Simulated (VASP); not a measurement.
Here is a VASP 6.6.1 calculation.

The input POSCAR:

```
ScB2
1.0
    3.1500000000      0.0000000000      0.0000000000
   -1.5750000000      2.7279800000      0.0000000000
    0.0000000000      0.0000000000      3.5200000000
Sc B
1 2
Direct
    0.0000000000      0.0000000000      0.0000000000
    0.3333333333      0.6666666667      0.5000000000
    0.6666666667      0.3333333333      0.5000000000
```

Contents of INCAR.step1:

```
SYSTEM = ScB2
  ALGO = Normal
  EDIFF = 1E-4
  ENCUT = 600
  GGA = PE
  ISMEAR = -1
  LASPH = .TRUE.
  LCHARG = .FALSE.
  LREAL = .FALSE.
  LWAVE = .TRUE.
  NELM = 100
  PREC = Accurate
  SIGMA = 0.05
```

File INCAR.step2:

```
SYSTEM = ScB2
  ALGO = Normal
  EDIFF = 1E-6
  EDIFFG = -0.01
  ENCUT = 600
  IBRION = 2
  ISIF = 8
  ISMEAR = -1
  ISTART = 1
  LASPH = .TRUE.
  LCHARG = .FALSE.
  LMIXTAU = .TRUE.
  LREAL = .FALSE.
  LWAVE = .FALSE.
  METAGGA = R2SCAN
  NELM = 100
  NSW = 80
  PREC = Accurate
  SIGMA = 0.05
```

The input KPOINTS:

```
k-points
0
G
  8 8 6
  0 0 0
```

Potentials or basis: VASP PAW PBE potentials, release 64 (Sc_sv, B).

The run is started by

```console
$ cat potpaw_PBE.64/Sc_sv/POTCAR potpaw_PBE.64/B/POTCAR > POTCAR
$ cp INCAR.step1 INCAR
$ mpirun -np 1 vasp_std > vasp.out
$ cp INCAR.step2 INCAR
$ mpirun -np 1 vasp_std > vasp.out
```

Estimate the band gap on the k mesh.

none (metal or under the smearing width).

Final structure:
```
Sc B
1.0
     3.15000    0.00000    0.00000
    -1.57500    2.72798    0.00000
     0.00000    0.00000    3.52000
Sc B
1 2
Direct
  0.00000 0.00000 0.00000
  0.33333 0.66667 0.50000
  0.66667 0.33333 0.50000
```

Caveat: the relaxation stopped at its first step, so nothing moved.

Cost: the r2SCAN cell relaxation behind this (3 atoms in its input) took 35 s on one MPI rank of Intel Xeon 6975P-C (Granite Rapids). The host was shared with other jobs.
